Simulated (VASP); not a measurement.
A run of VASP 6.6.1:

Contents of INCAR:

```
SYSTEM = BaSn5
ALGO     = Normal         ! electronic algorithm
EDIFF    = 1E-6           ! SCF threshold, eV
EDIFFG   = -0.01          ! ionic threshold
ENCUT    = 600            ! plane-wave cutoff, eV
GGA      = PS             ! functional
IBRION   = 2              ! ionic algorithm
ISIF     = 3              ! what is computed and relaxed
ISMEAR   = 1              ! smearing method
KPAR     = 4            
LASPH    = .True.         ! aspherical terms in the spheres
LCHARG   = .False.        ! write CHGCAR
LREAL    = .False.        ! projectors in reciprocal space
LWAVE    = .False.        ! write WAVECAR
NELM     = 80             ! most SCF steps
NSW      = 90             ! ionic steps
PREC     = Accurate       ! precision mode
SIGMA    = 0.1            ! smearing width, eV
```

File KPOINTS:

```
k-points
0
Gamma
  9 9 5
  0 0 0
```

The input POSCAR:

```
BaSn5
1.0
    5.3873463238      0.0000000000      0.0000000000
   -2.6936731619      4.6655787754      0.0000000000
    0.0000000000      0.0000000000      7.3130572600
Ba Sn
1 5
Direct
    0.0000000000      0.0000000000      0.5000000000
    0.6666666700      0.3333333300      0.7959949600
    0.0000000000      0.0000000000      0.0000000000
    0.6666666700      0.3333333300      0.2040050400
    0.3333333300      0.6666666700      0.2040050400
    0.3333333300      0.6666666700      0.7959949600
```

Potentials or basis: VASP PAW PBE potentials, release 64 (Ba_sv, Sn_d).

Run with:

```console
$ cat potpaw_PBE.64/Ba_sv/POTCAR potpaw_PBE.64/Sn_d/POTCAR > POTCAR
$ mpirun -np 4 vasp_std > vasp.out
```

Hardware: 4 MPI ranks on Intel(R) Xeon(R) 6975P-C (Granite Rapids), with other jobs on the host.

Task: How long does it take, and how much memory?

Result: Wall time 6.6 min on 4 MPI ranks on Intel(R) Xeon(R) 6975P-C (Granite Rapids) (shared host), peak memory 0.58 GiB a rank. Counts: scf iterations 73, k points 36, ion steps 9.
